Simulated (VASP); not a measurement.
# YIn (Pm-3m) in VASP: single point with PBEsol

Aim: the single point of YIn with PBEsol.

Everything below comes from runs of VASP 6.6.1. Logs are shortened: lines on timing, memory, paths and dates and some standing lists are left out, and cuts for length are marked.

### Step 1. The cell of the first run

It takes space group Pm-3m (No. 221, cubic). Conventional cell: a = 3.810 Å, b = 3.810 Å, c = 3.810 Å, α = 90.00°, β = 90.00°, γ = 90.00°. Within 4.3 Å of Y (site symmetry m-3m) lie 8 In at 3.30 Å and 6 Y at 3.81 Å. Within 4.3 Å of In (site symmetry m-3m) lie 8 Y at 3.30 Å and 6 In at 3.81 Å.

### Step 2. Single point, PBEsol

INCAR

```
SYSTEM = YIn
ALGO = Normal ; EDIFF = 1E-6
ENCUT = 500 ; GGA = PS
GGA_COMPAT = .FALSE. ; ISIF = 2
ISMEAR = -1 ; LASPH = .TRUE.
LCHARG = .FALSE. ; LREAL = .FALSE.
LWAVE = .FALSE. ; NBANDS = 19
NELM = 120 ; PREC = Accurate
SIGMA = 0.0272
```

KPOINTS

```
k-points
0
G
  8 8 8
  0 0 0
```

POSCAR

```
YIn
1.0
    3.8100000000      0.0000000000      0.0000000000
    0.0000000000      3.8100000000      0.0000000000
    0.0000000000      0.0000000000      3.8100000000
Y In
1 1
Direct
    0.5000000000      0.5000000000      0.5000000000
    0.0000000000      0.0000000000      0.0000000000
```

Potentials or basis: VASP PAW PBE potentials, release 64 (Y_sv, In_d).

Run with:

```console
> cat potpaw_PBE.64/Y_sv/POTCAR potpaw_PBE.64/In_d/POTCAR > POTCAR
> mpirun -np 1 vasp_std > vasp.out
```

OUTCAR:

```text
SYSTEM = YIn
   EDIFF = 1E-6
   ENCUT = 500
   GGA = PS
   ISIF = 2
   ISMEAR = -1
   LASPH = .TRUE.
   LREAL = .FALSE.
   NELM = 120
   PREC = Accurate

 ion  position               nearest neighbor table
   1  0.500  0.500  0.500-   2 3.30   2 3.30   2 3.30   2 3.30   2 3.30   2 3.30   2 3.30   2 3.30

   2  0.000  0.000  0.000-   1 3.30   1 3.30   1 3.30   1 3.30   1 3.30   1 3.30   1 3.30   1 3.30

  LATTYP: Found a simple cubic cell.
 ALAT       =     3.8100000000

  Lattice vectors:

 A1 = (   3.8100000000,   0.0000000000,   0.0000000000)
 A2 = (   0.0000000000,   3.8100000000,   0.0000000000)
 A3 = (   0.0000000000,   0.0000000000,   3.8100000000)

Analysis of symmetry for initial positions (statically):
=====================================================================
 Subroutine PRICEL returns:
 Original cell was already a primitive cell.

 Routine SETGRP: Setting up the symmetry group for a
 simple cubic supercell.

 Subroutine GETGRP returns: Found 48 space group operations
 (whereof 48 operations were pure point group operations)
 out of a pool of 48 trial point group operations.

The static configuration has the point symmetry O_h .

Analysis of symmetry for dynamics (positions and initial velocities):
=====================================================================
 Subroutine PRICEL returns:
 Original cell was already a primitive cell.

 Routine SETGRP: Setting up the symmetry group for a
 simple cubic supercell.

 Subroutine GETGRP returns: Found 48 space group operations
 (whereof 48 operations were pure point group operations)
 out of a pool of 48 trial point group operations.

The dynamic configuration has the point symmetry O_h .

 Subroutine INISYM returns: Found 48 space group operations
 (whereof 48 operations are pure point group operations),
 and found     1 'primitive' translations

----------------------------------------------------------------------------------------

                                     Primitive cell

  volume of cell :      55.3063

  direct lattice vectors                    reciprocal lattice vectors
     3.810000000  0.000000000  0.000000000     0.262467192  0.000000000  0.000000000
     0.000000000  3.810000000  0.000000000     0.000000000  0.262467192  0.000000000
     0.000000000  0.000000000  3.810000000     0.000000000  0.000000000  0.262467192

  length of vectors
     3.810000000  3.810000000  3.810000000     0.262467192  0.262467192  0.262467192

  position of ions in fractional coordinates (direct lattice)
     0.500000000  0.500000000  0.500000000
     0.000000000  0.000000000  0.000000000

  ion indices of the primitive-cell ions
   primitive index   ion index
                 1           1
                 2           2

----------------------------------------------------------------------------------------

 KPOINTS: k-points

Automatic generation of k-mesh.
 Grid dimensions read from file:
 generate k-points for:    8    8    8

 Generating k-lattice:

  Cartesian coordinates                     Fractional coordinates (reciprocal lattice)
     0.032808399  0.000000000  0.000000000     0.125000000  0.000000000  0.000000000
     0.000000000  0.032808399  0.000000000     0.000000000  0.125000000  0.000000000
     0.000000000  0.000000000  0.032808399     0.000000000  0.000000000  0.125000000

  Length of vectors
     0.032808399  0.032808399  0.032808399

  Shift w.r.t. Gamma in fractional coordinates (k-lattice)
     0.000000000  0.000000000  0.000000000

 Subroutine IBZKPT returns following result:
 ===========================================

 Found     35 irreducible k-points:

 Following reciprocal coordinates:
            Coordinates               Weight
  0.000000  0.000000  0.000000      1.000000
  0.125000  0.000000  0.000000      6.000000
  0.250000  0.000000  0.000000      6.000000
  0.375000  0.000000  0.000000      6.000000
  0.500000  0.000000  0.000000      3.000000
  0.125000  0.125000  0.000000     12.000000
[... 16 lines left out ...]
  0.375000  0.375000  0.125000     24.000000
  0.500000  0.375000  0.125000     24.000000
 [... further k-points ...]
   k-points           NKPTS =     35   k-points in BZ     NKDIM =     35   number of bands    NBANDS=     19
   number of dos      NEDOS =    301   number of ions     NIONS =      2
   total plane-waves  NPLWV =  21952
   dimension x,y,z NGX =    28 NGY =   28 NGZ =   28
   dimension x,y,z NGXF=    56 NGYF=   56 NGZF=   56
   ions per type =               1   1
   NGX,Y,Z   is equivalent  to a cutoff of  12.22, 12.22, 12.22 a.u.
   NGXF,Y,Z  is equivalent  to a cutoff of  24.44, 24.44, 24.44 a.u.
 SYSTEM =  YIn
   PREC   = accura    normal or accurate (medium, high low for compatibility)
   ISTART =      0    job   : 0-new  1-cont  2-samecut
   ICHARG =      2    charge: 1-file 2-atom 10-const
   ISPIN  =      1    spin polarized calculation?
   LNONCOLLINEAR =      F non collinear calculations
   LSORBIT =      F    spin-orbit coupling
   LASPH  =      T    aspherical Exc in radial PAW
   ENCUT  =  500.0 eV  36.75 Ry    6.06 a.u.   6.95  6.95  6.95*2*pi/ulx,y,z
   NELM   =    120;   NELMIN=  2; NELMDL= -5     # of ELM steps
   EDIFF  = 0.1E-05   stopping-criterion for ELM
   LREAL  =      F    real-space projection
   EDIFFG = 0.1E-04   stopping-criterion for IOM
   NSW    =      0    number of steps for IOM
   IBRION =     -1    ionic relax: 0-MD 1-quasi-New 2-CG
   NFREE  =      0    steps in history (QN), initial steepest desc. (CG)
   ISIF   =      2    stress and relaxation
   ISYM   =      2    0-nonsym 1-usesym 2-fastsym
   POTIM  = 0.5000    time-step for ionic-motion
   TEBEG  =    0.0;   TEEND  =   0.0 temperature during run
   PSTRESS=    0.0 pullay stress
   NELECT =      24.0000    total number of electrons
   NUPDOWN=      -1.0000    fix difference up-down
   EMIN   =  10.00;   EMAX   =-10.00  energy-range for DOS
   EFERMI =   0.00;   METHOD = LEGACY
   ISMEAR =    -1;   SIGMA  =   0.03  broadening in eV -4-tet -1-fermi 0-gaus
   EFERMI_NEDOS =   21; number of points for ismear=-14 and -15
   IALGO  =     38    algorithm
   IMIX   =      4    mixing-type and parameters
     AMIX     =   0.40;   BMIX     =  1.00
     AMIX_MAG =   1.60;   BMIX_MAG =  1.00
  volume/ion in A,a.u.               =      27.65       186.61
  Fermi-wavevector in a.u.,A,eV,Ry     =   1.239425  2.342174 20.900922  1.536174
  Thomas-Fermi vector in A             =   2.373909
   LORBIT       =      0    0 simple, 1 ext, 2 COOP (PROOUT), +10 PAW based schemes
   GGA     = PS    functional components
   LHFCALC =     F    Hartree Fock is set to
   AEXX    =    0.0000 exact exchange contribution
   IVDW    =     0    specifies the selected vdW correction
   LEPSILON=     F    determine dielectric tensor
   LRPA    =     F    only Hartree local field effects (RPA)
 non-spin polarized calculation
  energy-cutoff  :      500.00
  volume of cell :       55.31
 maximum number of plane-waves:      1422
 NGX is ok and might be reduce to    28
   NGX = 13   NGY = 13   NGZ = 13

 number of electron      23.9999988 magnetization

 Free energy of the ion-electron system (eV)
  ---------------------------------------------------
  ext. energy  EPLUGINS =         0.00000000
  ---------------------------------------------------
  free energy    TOTEN  =       -10.86240003 eV

  energy without entropy =      -10.85901325  energy(sigma->0) =      -10.86070664

 E-fermi :   5.4950     XC(G=0): -10.2058

 val. band max:        5.4236727699   @ k =   0.2500   0.0000   0.0000
 cond. band min:       5.5060341491   @ k =   0.5000   0.1250   0.1250
 fundamental gap:      0.0823613792
 Fermi energy:         5.4949979998

 k-point     1 :       0.0000    0.0000    0.0000
  band No.  band energies     occupation
      1     -37.5162      2.00000
      2     -17.4471      2.00000
      3     -17.4471      2.00000
      4     -17.4471      2.00000
      5      -8.7646      2.00000
      6      -8.7646      2.00000
[... 11 lines left out ...]
     18       8.8146      0.00000
     19      11.5785      0.00000

 k-point     2 :       0.1250    0.0000    0.0000
  band No.  band energies     occupation
      1     -37.5147      2.00000
      2     -17.4751      2.00000
      3     -17.4452      2.00000
      4     -17.4452      2.00000
      5      -8.7628      2.00000
      6      -8.7473      2.00000
[... 11 lines left out ...]
     18       9.7515      0.00000
     19      12.3875      0.00000

 k-point     3 :       0.2500    0.0000    0.0000
  band No.  band energies     occupation
      1     -37.5110      2.00000
      2     -17.5416      2.00000
      3     -17.4405      2.00000
      4     -17.4405      2.00000
      5      -8.7584      2.00000
      6      -8.7055      2.00000
[... 11 lines left out ...]
     18      10.9951      0.00000
     19      13.2054      0.00000

 k-point     4 :       0.3750    0.0000    0.0000
  band No.  band energies     occupation
      1     -37.5073      2.00000
      2     -17.6071      2.00000
      3     -17.4358      2.00000
      4     -17.4358      2.00000
      5      -8.7540      2.00000
      6      -8.7067      2.00000
[... 11 lines left out ...]
     18      12.3800      0.00000
     19      12.3800      0.00000

 k-point     5 :       0.5000    0.0000    0.0000
  band No.  band energies     occupation
      1     -37.5058      2.00000
      2     -17.6339      2.00000
      3     -17.4338      2.00000
      4     -17.4338      2.00000
      5      -8.7522      2.00000
      6      -8.7097      2.00000
[... 11 lines left out ...]
     18      12.6240      0.00000
     19      13.8485      0.00000
[... 334 lines left out ...]
      2     -17.5901      2.00000
      3     -17.5201      2.00000
      4     -17.4523      2.00000
      5      -8.7403      2.00000
      6      -8.7182      2.00000
[... 11 lines left out ...]
     18      11.6994      0.00000
     19      12.4100      0.00000

 k-point    22 :       0.5000    0.2500    0.1250
  band No.  band energies     occupation
      1     -37.4993      2.00000
      2     -17.6156      2.00000
      3     -17.5171      2.00000
      4     -17.4498      2.00000
      5      -8.7476      2.00000
      6      -8.7209      2.00000
[... 11 lines left out ...]
     18      11.5619      0.00000
     19      12.4280      0.00000

 k-point    23 :       0.3750    0.3750    0.1250
  band No.  band energies     occupation
      1     -37.4973      2.00000
      2     -17.5826      2.00000
      3     -17.5790      2.00000
      4     -17.4458      2.00000
      5      -8.7584      2.00000
      6      -8.7248      2.00000
[... 11 lines left out ...]
     18      10.9982      0.00000
     19      12.3266      0.00000

 k-point    24 :       0.5000    0.3750    0.1250
  band No.  band energies     occupation
      1     -37.4958      2.00000
      2     -17.6056      2.00000
      3     -17.5770      2.00000
      4     -17.4431      2.00000
      5      -8.7660      2.00000
      6      -8.7275      2.00000
[... 11 lines left out ...]
     18      10.9634      0.00000
     19      12.1774      0.00000

 [... further k-points ...]

------------------------ aborting loop because EDIFF is reached ----------------------------------------

  FORCE on cell =-STRESS in cart. coord.  units (eV):
  Direction    XX          YY          ZZ          XY          YZ          ZX
  --------------------------------------------------------------------------------------
  -------------------------------------------------------------------------------------
  Total       -1.4821644     -1.4821644     -1.4821644     -0.0000000     -0.0000000     -0.0000000
  in kB      -42.9370342    -42.9370342    -42.9370342     -0.0000000     -0.0000000     -0.0000000
  external PRESSURE =     -42.9370342 kB  Pullay stress =       0.0000000 kB

 VOLUME and BASIS-vectors are now :
 -----------------------------------------------------------------------------
  energy-cutoff  :      500.00
  volume of cell :       55.31
      direct lattice vectors                 reciprocal lattice vectors
     3.810000000  0.000000000  0.000000000     0.262467192  0.000000000  0.000000000
     0.000000000  3.810000000  0.000000000     0.000000000  0.262467192  0.000000000
     0.000000000  0.000000000  3.810000000     0.000000000  0.000000000  0.262467192

 POSITION                                       TOTAL-FORCE (eV/Angst)
 -----------------------------------------------------------------------------------
      1.90500      1.90500      1.90500         0.000000      0.000000      0.000000
      0.00000      0.00000      0.00000         0.000000      0.000000      0.000000
 -----------------------------------------------------------------------------------
    total drift:                               -0.000000      0.000000      0.000000

  FREE ENERGIE OF THE ION-ELECTRON SYSTEM (eV)
  ---------------------------------------------------
  free  energy   TOTEN  =       -10.8624000276 eV

  energy  without entropy=      -10.8590132466  energy(sigma->0) =      -10.86070664
```

Wall time 60 s (1 thread of Intel Xeon 8481C, shared host); peak memory 0.19 GiB.

Results:

| Quantity | Value |
| --- | --- |
| Free energy | -10.8624 eV |
| Pressure | -4.3 GPa |
| Band gap on the k mesh | zero (bands 12 and 13 overlap by 2.62 eV) |

Levels at points of the mesh, in eV from the Fermi level:
```csv
k point,band 9,band 10,band 11,band 12,band 13,band 14,band 15,band 16
"(0.00, 0.00, 0.00)",-14.18,-7.85,-0.27,-0.27,2.87,2.87,2.87,3.32
"(0.50, 0.00, 0.00)",-14.14,-5.63,-3.98,0.16,0.65,0.65,3.37,4.35
"(0.50, 0.50, 0.00)",-14.08,-5.11,-1.42,-1.42,-0.41,2.08,2.08,4.46
"(0.50, 0.50, 0.50)",-14.07,-2.62,-2.34,-2.34,-2.34,3.56,3.56,3.56
```

Caveat: the cell stands under tension; the PAW data sets were made with another functional, which shifts forces and pressure a little; spin-orbit coupling is left out, which moves the levels of the heavy elements.

The gap in the log of VASP goes by the Fermi energy; the results here count the filled bands.